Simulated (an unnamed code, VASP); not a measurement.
# Cross-check of MoSeS between VASP and the unnamed code, part 2 of 2

Wanted: the spread between two codes on one cell, functional and k mesh. Of the first pair: The structure shown is the start of the unnamed-code relaxation below; VASP solves that cell, so the two are compared at the walk's first step.

VASP 6.6.1 and the unnamed code.

So far: The structure; the unnamed code: relaxation, PBE; VASP: single point, PBE, start cell, pair 1.

### 3. VASP: single point, PBE, start cell, pair 1 (continued)

Level of this step: PBE, no spin polarisation; plane waves and PAW (Mo_sv, Se, S) (VASP).

Numbers of over 12 decimals in the logs are rounded to 6 here.

Parts of OUTCAR (step 3):

```text
ion  position               nearest neighbor table
   1  0.000  0.000  0.316-   2 2.50   3 2.50   2 2.50   3 2.50   2 2.50   3 2.50
   2  0.667  0.333  0.369-   1 2.50   1 2.50   1 2.50
   3  0.667  0.333  0.262-   1 2.50   1 2.50   1 2.50

  LATTYP: Found a hexagonal cell.
 ALAT       =     3.2865320000
 C/A-ratio  =     9.2172490638

 Subroutine GETGRP returns: Found  6 space group operations
 (whereof  6 operations were pure point group operations)

The static configuration has the point symmetry C_3v.

 Found     12 irreducible k-points:

   k-points           NKPTS =     12   k-points in BZ     NKDIM =     12   number of bands    NBANDS=     19

   dimension x,y,z NGX =    24 NGY =   24 NGZ =  200
   dimension x,y,z NGXF=    48 NGYF=   48 NGZF=  400

   ENCUT  =  400.0 eV  29.40 Ry    5.42 a.u.   5.36  5.36 49.40*2*pi/ulx,y,z

   NELECT =      26.0000    total number of electrons

 k-points in reciprocal lattice and weights: Automatic mesh
   0.00000000  0.00000000  0.00000000       0.012
   0.11111111  0.00000000  0.00000000       0.074
   0.22222222  0.00000000  0.00000000       0.074
   0.33333333  0.00000000  0.00000000       0.074
   0.44444444  0.00000000  0.00000000       0.074
   0.11111111  0.11111111  0.00000000       0.074
   0.22222222  0.11111111  0.00000000       0.148
   0.33333333  0.11111111  0.00000000       0.148
   0.44444444  0.11111111  0.00000000       0.074
   0.22222222  0.22222222  0.00000000       0.074
   0.33333333  0.22222222  0.00000000       0.148
   0.33333333  0.33333333  0.00000000       0.025

 dipolmoment           0.000000      0.000000     -0.030752 electrons x Angstroem

 average (electrostatic) potential at core
       1 -84.8874       2 -61.3187       3 -94.4563

 E-fermi :  -2.4895

 k-point     1 :       0.0000    0.0000    0.0000
  band No.  band energies     occupation
    ...
      9      -5.5409      2.00000
     10      -4.9392      2.00000
     11      -4.5350      2.00000
     12      -4.5350      2.00000
     13      -3.3137      2.00000
     14      -0.7745      0.00000
     15      -0.7745      0.00000
     16      -0.0196      0.00000
     17      -0.0196      0.00000
     18       1.5977      0.00000
    ...

 k-point     2 :       0.1111    0.0000    0.0000
  band No.  band energies     occupation
    ...
      9      -5.5115      2.00000
     10      -5.3755      2.00000
     11      -4.7913      2.00000
     12      -4.2416      2.00000
     13      -3.4037      2.00000
     14      -1.0229      0.00000
     15      -0.7338      0.00000
     16      -0.5600      0.00000
     17      -0.0123      0.00000
     18       1.9055      0.00000
    ...

 k-point     3 :       0.2222    0.0000    0.0000
  band No.  band energies     occupation
    ...
      9      -6.3222      2.00000
     10      -5.3229      2.00000
     11      -4.9381      2.00000
     12      -4.4132      2.00000
     13      -3.8042      2.00000
     14      -1.2635      0.00000
     15      -0.9806      0.00000
     16      -0.7144      0.00000
     17       0.3080      0.00000
     18       2.5550      0.00000
    ...

  Total       -1.0742229     -1.0742228     -0.8363556      0.0000000      0.0000000      0.0000000
  in kB       -6.0737858     -6.0737850     -4.7288553      0.0000000      0.0000000      0.0000000
  external PRESSURE =      -5.6254754 kB  Pullay stress =       0.0000000 kB

  energy-cutoff  :      400.00
  volume of cell :      283.36
      direct lattice vectors                 reciprocal lattice vectors
     3.286532000  0.000000000  0.000000000     0.304272102  0.175671592  0.000000000
    -1.643266000  2.846220000  0.000000000     0.000000000  0.351343185  0.000000000
     0.000000000  0.000000000 30.292784000     0.000000000  0.000000000  0.033011162

 POSITION                                       TOTAL-FORCE (eV/Angst)
 -----------------------------------------------------------------------------------
      0.00000      0.00000      9.56515         0.000000     -0.000000     -2.333985
      1.64327      0.94874     11.18834        -0.000000      0.000000      0.946379
      1.64327      0.94874      7.94195        -0.000000      0.000000      1.387606
 -----------------------------------------------------------------------------------
    total drift:                               -0.000000      0.000002     -0.001013

  FREE ENERGIE OF THE ION-ELECTRON SYSTEM (eV)
  ---------------------------------------------------
  free  energy   TOTEN  =       -20.7717385162 eV

  energy  without entropy=      -20.7717384832  energy(sigma->0) =      -20.77173850

 vacuum level on the upper side and lower side of the slab         2.134         2.729

 total charge
# of ion       s       p       d       tot
------------------------------------------
    1        2.272   6.187   3.889  12.348
    2        1.477   2.355   0.069   3.900
    3        1.364   2.288   0.000   3.652
--------------------------------------------------
tot          5.113  10.829   3.958  19.900

[... 3 further parts left out ...]
```

This run has no spin polarisation, so a moment on Mo, if there is one, isn't seen.

### 4. Differences

Known differences besides the potentials themselves: the unnamed code cuts the interaction across the vacuum, VASP repeats the sheet with a dipole correction (LDIPOL); the data sets hold 36 valence electrons in the unnamed code (on its default PAW (the set named soft_2) files) and 26 in VASP; the cutoff is 420 eV in the unnamed code and 400 eV in VASP. Total energies have different zeros and are not compared.

Forces (eV/Å; atoms numbered as in POSCAR):

```
atom       unnamed x, y, z          VASP x, y, z
 Mo1  0.000, 0.000, -2.290  0.000, 0.000, -2.334
 Se2   0.000, 0.000, 0.904   0.000, 0.000, 0.946
  S3   0.000, 0.000, 1.386   0.000, 0.000, 1.388
```

The forces differ by 20 meV/Å r.m.s., which is 2.1 % of the r.m.s. force of 0.959 eV/Å (both taken over all components). Where the cell holds vacuum, a pressure given here is an average over it and none of the material.

### 5. The unnamed code: relaxation, PBE

This run makes the geometry at which the two programs are then compared.

The structure compared here is the end of the unnamed-code relaxation.

This is the run of step 2 again, met here at its other cell.

### 6. VASP: single point, PBE, relaxed cell, pair 2

The same cell, functional, mesh and smearing now go to VASP, with its own data sets.

INCAR reads:

```
SYSTEM = MoSeS
PREC = Accurate
ENCUT = 400
EDIFF = 1E-06
NELM = 120
ISMEAR = -1
SIGMA = 0.05
LREAL = .FALSE.
ALGO = Normal
GGA = PE
NBANDS = 19
LASPH = .TRUE.
LORBIT = 11
LWAVE = .FALSE.
LCHARG = .FALSE.
ISIF = 2
LDIPOL = .TRUE.
IDIPOL = 3
DIPOL = 0.5 0.5 0.316
LVHAR = .TRUE.
GGA_COMPAT = .FALSE.
EFERMI = MIDGAP
NELMDL = -8
KPAR = 2
```

POSCAR reads:

```
MoSeS
1.0
    3.2512030372      0.0000000029      0.0000000000
   -1.6256015211      2.8156244216      0.0000000000
    0.0000000000      0.0000000000     30.2927842018
Mo Se S
1 1 1
Direct
    0.0000000000      0.0000000000      0.3138208320
    0.6666666667      0.3333333333      0.3700715880
    0.6666666667      0.3333333333      0.2633775242
```

KPOINTS reads:

```
Automatic mesh
0
Gamma
9 9 1
0 0 0
```

The projector-augmented-wave data sets are Mo_sv, Se and S (PBE family, release 64).

On the command line:

```bash
$ mpirun -np 2 vasp_std
```

What it wrote:

```text
[... set-up lines as in an earlier step ...]
 entering main loop
       N       E                     dE             d eps       ncg     rms          rms(c)
DAV:   1     0.132126645895E+03    0.13213E+03   -0.11647E+04   648   0.832E+02
DAV:   2    -0.968654167202E+01   -0.14181E+03   -0.13840E+03   643   0.193E+02
DAV:   3    -0.220470676373E+02   -0.12361E+02   -0.12319E+02   621   0.528E+01
DAV:   4    -0.221922020095E+02   -0.14513E+00   -0.14398E+00   603   0.634E+00
[...]
DAV:  25    -0.208904957191E+02   -0.25527E-05   -0.41754E-08   344   0.688E-04    0.240E-04
DAV:  26    -0.208904982345E+02   -0.25154E-05   -0.74439E-08   382   0.623E-04    0.142E-04
DAV:  27    -0.208904988977E+02   -0.66320E-06   -0.60921E-09   309   0.290E-04
   1 F= -.20890499E+02 E0= -.20890499E+02  d E =-.205808E-07
```

Hardware: 2 MPI ranks of Intel Xeon Platinum 8488C (Sapphire Rapids), shared host.

Parts of OUTCAR (step 6):

```text
  Total       -0.0754250     -0.0754250     -0.0695699     -0.0000000      0.0000000     -0.0000000
  in kB       -0.4357805     -0.4357805     -0.4019515     -0.0000000      0.0000000     -0.0000000
  external PRESSURE =      -0.4245042 kB  Pullay stress =       0.0000000 kB

 POSITION                                       TOTAL-FORCE (eV/Angst)
 -----------------------------------------------------------------------------------
      0.00000      0.00000      9.50651        -0.000000      0.000000     -0.040338
      1.62560      0.93854     11.21050        -0.000000      0.000000      0.035870
      1.62560      0.93854      7.97844         0.000000      0.000000      0.004468
 -----------------------------------------------------------------------------------
    total drift:                               -0.000000      0.000000      0.000058

  FREE ENERGIE OF THE ION-ELECTRON SYSTEM (eV)
  ---------------------------------------------------
  free  energy   TOTEN  =       -20.8904988977 eV

  energy  without entropy=      -20.8904988771  energy(sigma->0) =      -20.89049889

[... 1 part as in an earlier step ...]

[... 2 further parts left out ...]
[key lines of the parts left out:]
E-fermi :  -2.3661
```

### 7. Differences

What differs besides the data sets and the points named for the pairs above, as far as they apply: the data sets hold 36 valence electrons in the unnamed code (on its default PAW (the set named soft_2) files) and 26 in VASP. Total energies have different zeros and are not compared.

Both answers:

```
              quantity  unnamed  VASP  difference
gap on the k mesh (eV)   1.555  1.563      -0.008
```

The largest component of a force difference here is 41 meV/Å. A gap on the mesh is an upper bound, since the band edges may lie between its points. Where the cell holds vacuum, a pressure given here is an average over it and none of the material.

### 8. Further runs

Further runs change the set-up of one program: the unnamed code's method, potentials or start, or VASP's data sets, cutoff or form of LDA. The table gives the unnamed code less VASP for each quantity, since a change that brings one quantity closer may part another.

```
                                                              run  r.m.s. force difference (meV/Å)  gap on the k mesh (eV)
                                                         as above                               18                 -0.0077
VASP with the data sets Mo, Se_sv_GW and S and a cutoff of 620 eV                               17                 -0.0053
```

### 9. Results

| Item | Value |
| --- | --- |
| r.m.s. force difference (single point, PBE, start cell, pair 1) | 2.1 % of the r.m.s. force |
| r.m.s. force difference (single point, PBE, relaxed cell, pair 2) | 18 meV/Å |

The r.m.s. force difference is 18 meV/Å (single point, PBE, relaxed cell, pair 2), beyond the 12 meV/Å picked in this series as the mark of a large difference. The data sets hold unlike numbers of valence electrons (36 in the unnamed code and 26 in VASP), so part of the differences may come from the potentials. Single point, PBE, relaxed cell, pair 2, VASP with the data sets Mo, Se_sv_GW and S and a cutoff of 620 eV: the difference in gap on the k mesh goes from -0.0077 to -0.0053 eV. How closely two codes agree says nothing of how well the functional describes the real material.

[Lines on the potential files, build, host, timing and source positions are cut from VASP's logs without a mark.]

[Logs are printed without paths, hosts, clocks, repeated set-up lines and the standing remarks that a program may print on its own settings, such as how far it seeks lower states.]

[Hosts, paths, dates, database ids (printed as entryN), source tags and the programs' standing remarks are cut or masked in the printed files.]

[VASP runs that did not converge can be left out without a line of their own.]
